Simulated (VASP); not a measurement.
# Si (Fddd) in VASP: notebook

The runs below take Si through single point, with PBE.

Everything below comes from runs of VASP 6.6.1. Logs are shortened: lines on timing, memory, paths and dates and some standing lists are left out, and cuts for length are marked.

## (1) The cell of the first run

The structure is orthorhombic, space group Fddd (No. 70). Conventional cell: a = 4.772 Å, b = 5.661 Å, c = 5.976 Å, α = 90.00°, β = 90.00°, γ = 90.00°. Si (site symmetry 222) has 4 Si at 2.38 Å within 3.1 Å.

## (2) Single point, PBE

File INCAR:

```
PREC     = Accurate       # precision mode
ENCUT    = 520            # plane-wave cutoff, eV
EDIFF    = 1E-6           # SCF threshold, eV
ISMEAR   = 0              # smearing method
SIGMA    = 0.05           # smearing width, eV
LREAL    = False          # projectors in reciprocal space
LASPH    = True           # aspherical terms in the spheres
NELM     = 100            # most SCF steps
ALGO     = Normal         # electronic algorithm
ISIF     = 2              # what is computed and relaxed
LWAVE    = False          # write WAVECAR
LCHARG   = False          # write CHGCAR
GGA      = PE             # functional
NBANDS   = 11             # bands
```

File KPOINTS:

```
regular mesh
0
Gamma
  8 8 8
```

File POSCAR:

```
Si
1.0
    0.0000000000      2.9878577294      2.8306020594
    2.3861838617      0.0000000000      2.8306020594
    2.3861838617      2.9878577294      0.0000000000
Si
2
Direct
    0.5000000000      0.5000000000      0.5000000000
    0.7500000000      0.7500000000      0.7500000000
```

Potentials or basis: VASP PAW PBE potentials, release 64 (Si).

On the command line:

```sh
cat potpaw_PBE.64/Si/POTCAR > POTCAR
mpirun -np 1 vasp_std > vasp.out
```

OUTCAR:

```text
PREC = Accurate
   ENCUT = 520
   EDIFF = 1E-6
   ISMEAR = 0
   LREAL = False
   LASPH = True
   NELM = 100
   ISIF = 2
   GGA = PE

 ion  position               nearest neighbor table
   1  0.500  0.500  0.500-   2 2.38   2 2.38   2 2.38   2 2.38
   2  0.750  0.750  0.750-   1 2.38   1 2.38   1 2.38   1 2.38

  LATTYP: Found a face centered orthorhombic cell.
 ALAT       =     4.7723677234
 B/A-ratio  =     1.1862464183
 C/A-ratio  =     1.2521489971

  Lattice vectors:

 A1 = (   0.0000000000,   2.9878577294,  -2.8306020594)
 A2 = (   2.3861838617,   2.9878577294,   0.0000000000)
 A3 = (   2.3861838617,   0.0000000000,  -2.8306020594)

Analysis of symmetry for initial positions (statically):
=====================================================================
 Subroutine PRICEL returns:
 Original cell was already a primitive cell.

 Routine SETGRP: Setting up the symmetry group for a
 face centered orthorhombic supercell.

 Subroutine GETGRP returns: Found  8 space group operations
 (whereof  4 operations were pure point group operations)
 out of a pool of  8 trial point group operations.

The static configuration has the point symmetry D_2 .
 The point group associated with its full space group is D_2h.

Analysis of symmetry for dynamics (positions and initial velocities):
=====================================================================
 Subroutine PRICEL returns:
 Original cell was already a primitive cell.

 Routine SETGRP: Setting up the symmetry group for a
 face centered orthorhombic supercell.

 Subroutine GETGRP returns: Found  8 space group operations
 (whereof  4 operations were pure point group operations)
 out of a pool of  8 trial point group operations.

The dynamic configuration has the point symmetry D_2 .
 The point group associated with its full space group is D_2h.

 Subroutine INISYM returns: Found  8 space group operations
 (whereof  4 operations are pure point group operations),
 and found     1 'primitive' translations

----------------------------------------------------------------------------------------

                                     Primitive cell

  volume of cell :      40.3620

  direct lattice vectors                    reciprocal lattice vectors
     0.000000000  2.987857729  2.830602059    -0.209539595  0.167343979  0.176640866
     2.386183862  0.000000000  2.830602059     0.209539595 -0.167343979  0.176640866
     2.386183862  2.987857729  0.000000000     0.209539595  0.167343979 -0.176640866

  length of vectors
     4.115774755  3.702186035  3.823763491     0.321111888  0.321111888  0.321111888

  position of ions in fractional coordinates (direct lattice)
     0.500000000  0.500000000  0.500000000
     0.750000000  0.750000000  0.750000000

  ion indices of the primitive-cell ions
   primitive index   ion index
                 1           1
                 2           2

----------------------------------------------------------------------------------------

 KPOINTS: regular mesh

Automatic generation of k-mesh.
 Grid dimensions read from file:
 generate k-points for:    8    8    8

 Generating k-lattice:

  Cartesian coordinates                     Fractional coordinates (reciprocal lattice)
    -0.026192449  0.020917997  0.022080108     0.125000000  0.000000000  0.000000000
     0.026192449 -0.020917997  0.022080108     0.000000000  0.125000000  0.000000000
     0.026192449  0.020917997 -0.022080108    -0.000000000 -0.000000000  0.125000000

  Length of vectors
     0.040138986  0.040138986  0.040138986

  Shift w.r.t. Gamma in fractional coordinates (k-lattice)
     0.000000000  0.000000000  0.000000000

 Subroutine IBZKPT returns following result:
 ===========================================

 Found     95 irreducible k-points:

 Following reciprocal coordinates:
            Coordinates               Weight
  0.000000  0.000000  0.000000      1.000000
  0.125000  0.000000 -0.000000      8.000000
  0.250000  0.000000 -0.000000      8.000000
  0.375000 -0.000000 -0.000000      8.000000
  0.500000  0.000000 -0.000000      4.000000
  0.125000  0.125000  0.000000      2.000000
[... 16 lines left out ...]
  0.250000 -0.000000  0.125000      8.000000
  0.375000  0.000000  0.125000      8.000000
 [... further k-points ...]
   k-points           NKPTS =     95   k-points in BZ     NKDIM =     95   number of bands    NBANDS=     11
   number of dos      NEDOS =    301   number of ions     NIONS =      2
   total plane-waves  NPLWV =  25088
   dimension x,y,z NGX =    32 NGY =   28 NGZ =   28
   dimension x,y,z NGXF=    64 NGYF=   56 NGZF=   56
   ions per type =               2
   NGX,Y,Z   is equivalent  to a cutoff of  12.93, 12.57, 12.17 a.u.
   NGXF,Y,Z  is equivalent  to a cutoff of  25.85, 25.15, 24.35 a.u.
 SYSTEM =  unknown system
   PREC   = accura    normal or accurate (medium, high low for compatibility)
   ISTART =      0    job   : 0-new  1-cont  2-samecut
   ICHARG =      2    charge: 1-file 2-atom 10-const
   ISPIN  =      1    spin polarized calculation?
   LNONCOLLINEAR =      F non collinear calculations
   LSORBIT =      F    spin-orbit coupling
   LASPH  =      T    aspherical Exc in radial PAW
   ENCUT  =  520.0 eV  38.22 Ry    6.18 a.u.   7.65  6.88  7.11*2*pi/ulx,y,z
   NELM   =    100;   NELMIN=  2; NELMDL= -5     # of ELM steps
   EDIFF  = 0.1E-05   stopping-criterion for ELM
   LREAL  =      F    real-space projection
   EDIFFG = 0.1E-04   stopping-criterion for IOM
   NSW    =      0    number of steps for IOM
   IBRION =     -1    ionic relax: 0-MD 1-quasi-New 2-CG
   NFREE  =      0    steps in history (QN), initial steepest desc. (CG)
   ISIF   =      2    stress and relaxation
   ISYM   =      2    0-nonsym 1-usesym 2-fastsym
   POTIM  = 0.5000    time-step for ionic-motion
   TEBEG  =    0.0;   TEEND  =   0.0 temperature during run
   PSTRESS=    0.0 pullay stress
   NELECT =       8.0000    total number of electrons
   NUPDOWN=      -1.0000    fix difference up-down
   EMIN   =  10.00;   EMAX   =-10.00  energy-range for DOS
   EFERMI =   0.00;   METHOD = LEGACY
   ISMEAR =     0;   SIGMA  =   0.05  broadening in eV -4-tet -1-fermi 0-gaus
   EFERMI_NEDOS =   21; number of points for ismear=-14 and -15
   IALGO  =     38    algorithm
   IMIX   =      4    mixing-type and parameters
     AMIX     =   0.40;   BMIX     =  1.00
     AMIX_MAG =   1.60;   BMIX_MAG =  1.00
  volume/ion in A,a.u.               =      20.18       136.19
  Fermi-wavevector in a.u.,A,eV,Ry     =   0.954510  1.803763 12.396131  0.911090
  Thomas-Fermi vector in A             =   2.083263
   LORBIT       =      0    0 simple, 1 ext, 2 COOP (PROOUT), +10 PAW based schemes
   GGA     = PE    functional components
   LHFCALC =     F    Hartree Fock is set to
   AEXX    =    0.0000 exact exchange contribution
   IVDW    =     0    specifies the selected vdW correction
   LEPSILON=     F    determine dielectric tensor
   LRPA    =     F    only Hartree local field effects (RPA)
 non-spin polarized calculation
 Gauss-broadening in eV      SIGMA  =   0.05
  energy-cutoff  :      520.00
  volume of cell :       40.36
 maximum number of plane-waves:      1104
   NGX = 15   NGY = 13   NGZ = 15

 number of electron       8.0000000 magnetization

 Free energy of the ion-electron system (eV)
  ---------------------------------------------------
  ext. energy  EPLUGINS =         0.00000000
  ---------------------------------------------------
  free energy    TOTEN  =       -10.58684622 eV

  energy without entropy =      -10.58668892  energy(sigma->0) =      -10.58676757

 E-fermi :   5.8851     XC(G=0):  -9.4397

 val. band max:        5.7681767829   @ k =   0.1250   0.0000   0.1250
 cond. band min:       5.8924288125   @ k =   0.0000   0.2500   0.2500
 fundamental gap:      0.1242520296
 Fermi energy:         5.8850731489

 k-point     1 :       0.0000    0.0000    0.0000
  band No.  band energies     occupation
      1      -6.1188      2.00000
      2       5.1348      2.00000
      3       5.7093      2.00000
      4       6.5736      0.00000
      5       8.0419      0.00000
      6       8.5995      0.00000
      7       8.7193      0.00000
      8       8.8847      0.00000
      9      11.8624      0.00000
     10      13.7251      0.00000
     11      14.5054      0.00000

 k-point     2 :       0.1250    0.0000   -0.0000
  band No.  band energies     occupation
      1      -5.9117      2.00000
      2       4.1019      2.00000
      3       5.0794      2.00000
      4       6.0705      0.00000
      5       7.8737      0.00000
      6       8.8443      0.00000
      7       9.1259      0.00000
      8      10.1834      0.00000
      9      11.8901      0.00000
     10      13.5785      0.00000
     11      14.5979      0.00000

 k-point     3 :       0.2500    0.0000   -0.0000
  band No.  band energies     occupation
      1      -5.3072      2.00000
      2       1.9046      2.00000
      3       4.4035      2.00000
      4       5.6877      2.00000
      5       7.1904      0.00000
      6       9.0346      0.00000
      7       9.7081      0.00000
      8      12.1150      0.00000
      9      13.0828      0.00000
     10      13.2452      0.00000
     11      15.7689      0.00000
[... 267 lines left out ...]
 k-point    23 :       0.2500   -0.0000    0.1250
  band No.  band energies     occupation
      1      -5.4536      2.00000
      2       2.3550      2.00000
      3       4.3395      2.00000
      4       5.1716      2.00000
      5       8.5436      0.00000
      6       8.8943      0.00000
      7      10.3604      0.00000
      8      10.4994      0.00000
      9      12.3282      0.00000
     10      13.9830      0.00000
     11      15.7719      0.00000

 k-point    24 :       0.3750    0.0000    0.1250
  band No.  band energies     occupation
      1      -4.6564      2.00000
      2       0.5851      2.00000
      3       3.3568      2.00000
      4       4.9150      2.00000
      5       8.1096      0.00000
      6       8.7738      0.00000
      7      10.8041      0.00000
      8      12.1430      0.00000
      9      13.9003      0.00000
     10      15.0535      0.00000
     11      16.0485      0.00000

 [... further k-points ...]

------------------------ aborting loop because EDIFF is reached ----------------------------------------

  FORCE on cell =-STRESS in cart. coord.  units (eV):
  Direction    XX          YY          ZZ          XY          YZ          ZX
  --------------------------------------------------------------------------------------
  -------------------------------------------------------------------------------------
  Total        1.7869573     -2.1084486     -0.1324906      0.0000000      0.0000000      0.0000000
  in kB       70.9336207    -83.6952784     -5.2592384      0.0000000      0.0000000      0.0000000
  external PRESSURE =      -6.0069654 kB  Pullay stress =       0.0000000 kB

 VOLUME and BASIS-vectors are now :
 -----------------------------------------------------------------------------
  energy-cutoff  :      520.00
  volume of cell :       40.36
      direct lattice vectors                 reciprocal lattice vectors
     0.000000000  2.987857729  2.830602059    -0.209539595  0.167343979  0.176640866
     2.386183862  0.000000000  2.830602059     0.209539595 -0.167343979  0.176640866
     2.386183862  2.987857729  0.000000000     0.209539595  0.167343979 -0.176640866

 POSITION                                       TOTAL-FORCE (eV/Angst)
 -----------------------------------------------------------------------------------
      2.38618      2.98786      2.83060         0.000000     -0.000000      0.000000
      3.57928      4.48179      4.24590        -0.000000      0.000000      0.000000
 -----------------------------------------------------------------------------------
    total drift:                               -0.000000     -0.000000     -0.000000

  FREE ENERGIE OF THE ION-ELECTRON SYSTEM (eV)
  ---------------------------------------------------
  free  energy   TOTEN  =       -10.5868462203 eV

  energy  without entropy=      -10.5866889167  energy(sigma->0) =      -10.58676757
```

It took 29 s on 1 thread of Intel Xeon Platinum 8259CL at 2.50GHz (Skylake/Cascade Lake), shared host; peak memory 0.17 GiB.

What came out:

```yaml
Free_energy: -10.5868 eV
Pressure: -0.6 GPa
Band_gap_on_the_k_mesh: zero (band 4 reaches 6.57 eV, above the bottom of band 5 at 5.25 eV)
```

Caveat: the cell differs from its parent crystal (strain +e along x and -e along y -0.1100, strain +e along z and -e/2 along x and y +0.0350).

## (3) Single point, PBE

File INCAR:

```
SYSTEM = Si
PREC     = Accurate       ! precision mode
ENCUT    = 520            ! plane-wave cutoff, eV
EDIFF    = 1E-6           ! SCF threshold, eV
ISMEAR   = 0              ! smearing method
SIGMA    = 0.05           ! smearing width, eV
LREAL    = .FALSE.        ! projectors in reciprocal space
LASPH    = .TRUE.         ! aspherical terms in the spheres
NELM     = 100            ! most SCF steps
ALGO     = Normal         ! electronic algorithm
ISIF     = 2              ! what is computed and relaxed
LWAVE    = .FALSE.        ! write WAVECAR
LCHARG   = .FALSE.        ! write CHGCAR
GGA      = PE             ! functional
NBANDS   = 11             ! bands
```

File KPOINTS:

```
Automatic mesh
0
G
  8 8 8
  0 0 0
```

File POSCAR:

```
Si
1.0
    0.0000000000      2.7895788411      2.9263229020
    2.4887419073      0.0000000000      2.9263229020
    2.4887419073      2.7895788411      0.0000000000
Si
2
Direct
    0.5000000000      0.5000000000      0.5000000000
    0.7500000000      0.7500000000      0.7500000000
```

Potentials or basis: VASP PAW PBE potentials, release 64 (Si).

On the command line:

```sh
cat potpaw_PBE.64/Si/POTCAR > POTCAR
mpirun -np 1 vasp_std > vasp.out
```

It took 36 s on 1 thread of Intel Xeon Platinum 8259CL at 2.50GHz (Skylake/Cascade Lake), shared host; peak memory 0.17 GiB.

The run converged. Its results:

```
Free energy            : -10.6978 eV
Pressure               : -0.2 GPa
Band gap on the k mesh : zero (band 4 reaches 6.28 eV, above the bottom of band 5 at 5.53 eV)
```

Stress tensor (GPa, compression positive):
```
 6.40  0.00  0.00
 0.00 -0.22  0.00
 0.00  0.00 -6.79
```

Levels at points of the mesh, in eV from the Fermi level:
| k point | band 1 | band 2 | band 3 | band 4 | band 5 | band 6 | band 7 | band 8 | band 9 |
| --- | --- | --- | --- | --- | --- | --- | --- | --- | --- |
| (0.00, 0.00, 0.00) | -12.00 | -0.64 | -0.18 | 0.43 | 2.17 | 2.61 | 2.77 | 2.81 | 6.36 |
| (0.50, 0.00, 0.00) | -9.67 | -7.03 | -1.94 | -0.71 | 0.83 | 2.79 | 4.24 | 7.81 | 9.34 |
| (0.50, 0.50, 0.00) | -8.30 | -8.30 | -2.36 | -2.36 | 1.20 | 1.20 | 8.87 | 8.87 | 11.04 |
| (0.50, 0.00, 0.50) | -8.01 | -8.01 | -2.71 | -2.71 | 0.82 | 0.82 | 8.28 | 8.28 | 10.35 |
| (0.00, 0.50, 0.50) | -7.38 | -7.38 | -3.58 | -3.58 | -0.07 | -0.07 | 9.39 | 9.39 | 11.28 |

Caveat: the cell differs from its parent crystal (strain +e along x and -e along y -0.0550, strain +e along z and -e/2 along x and y +0.0700).

[end of part 1 of 2]
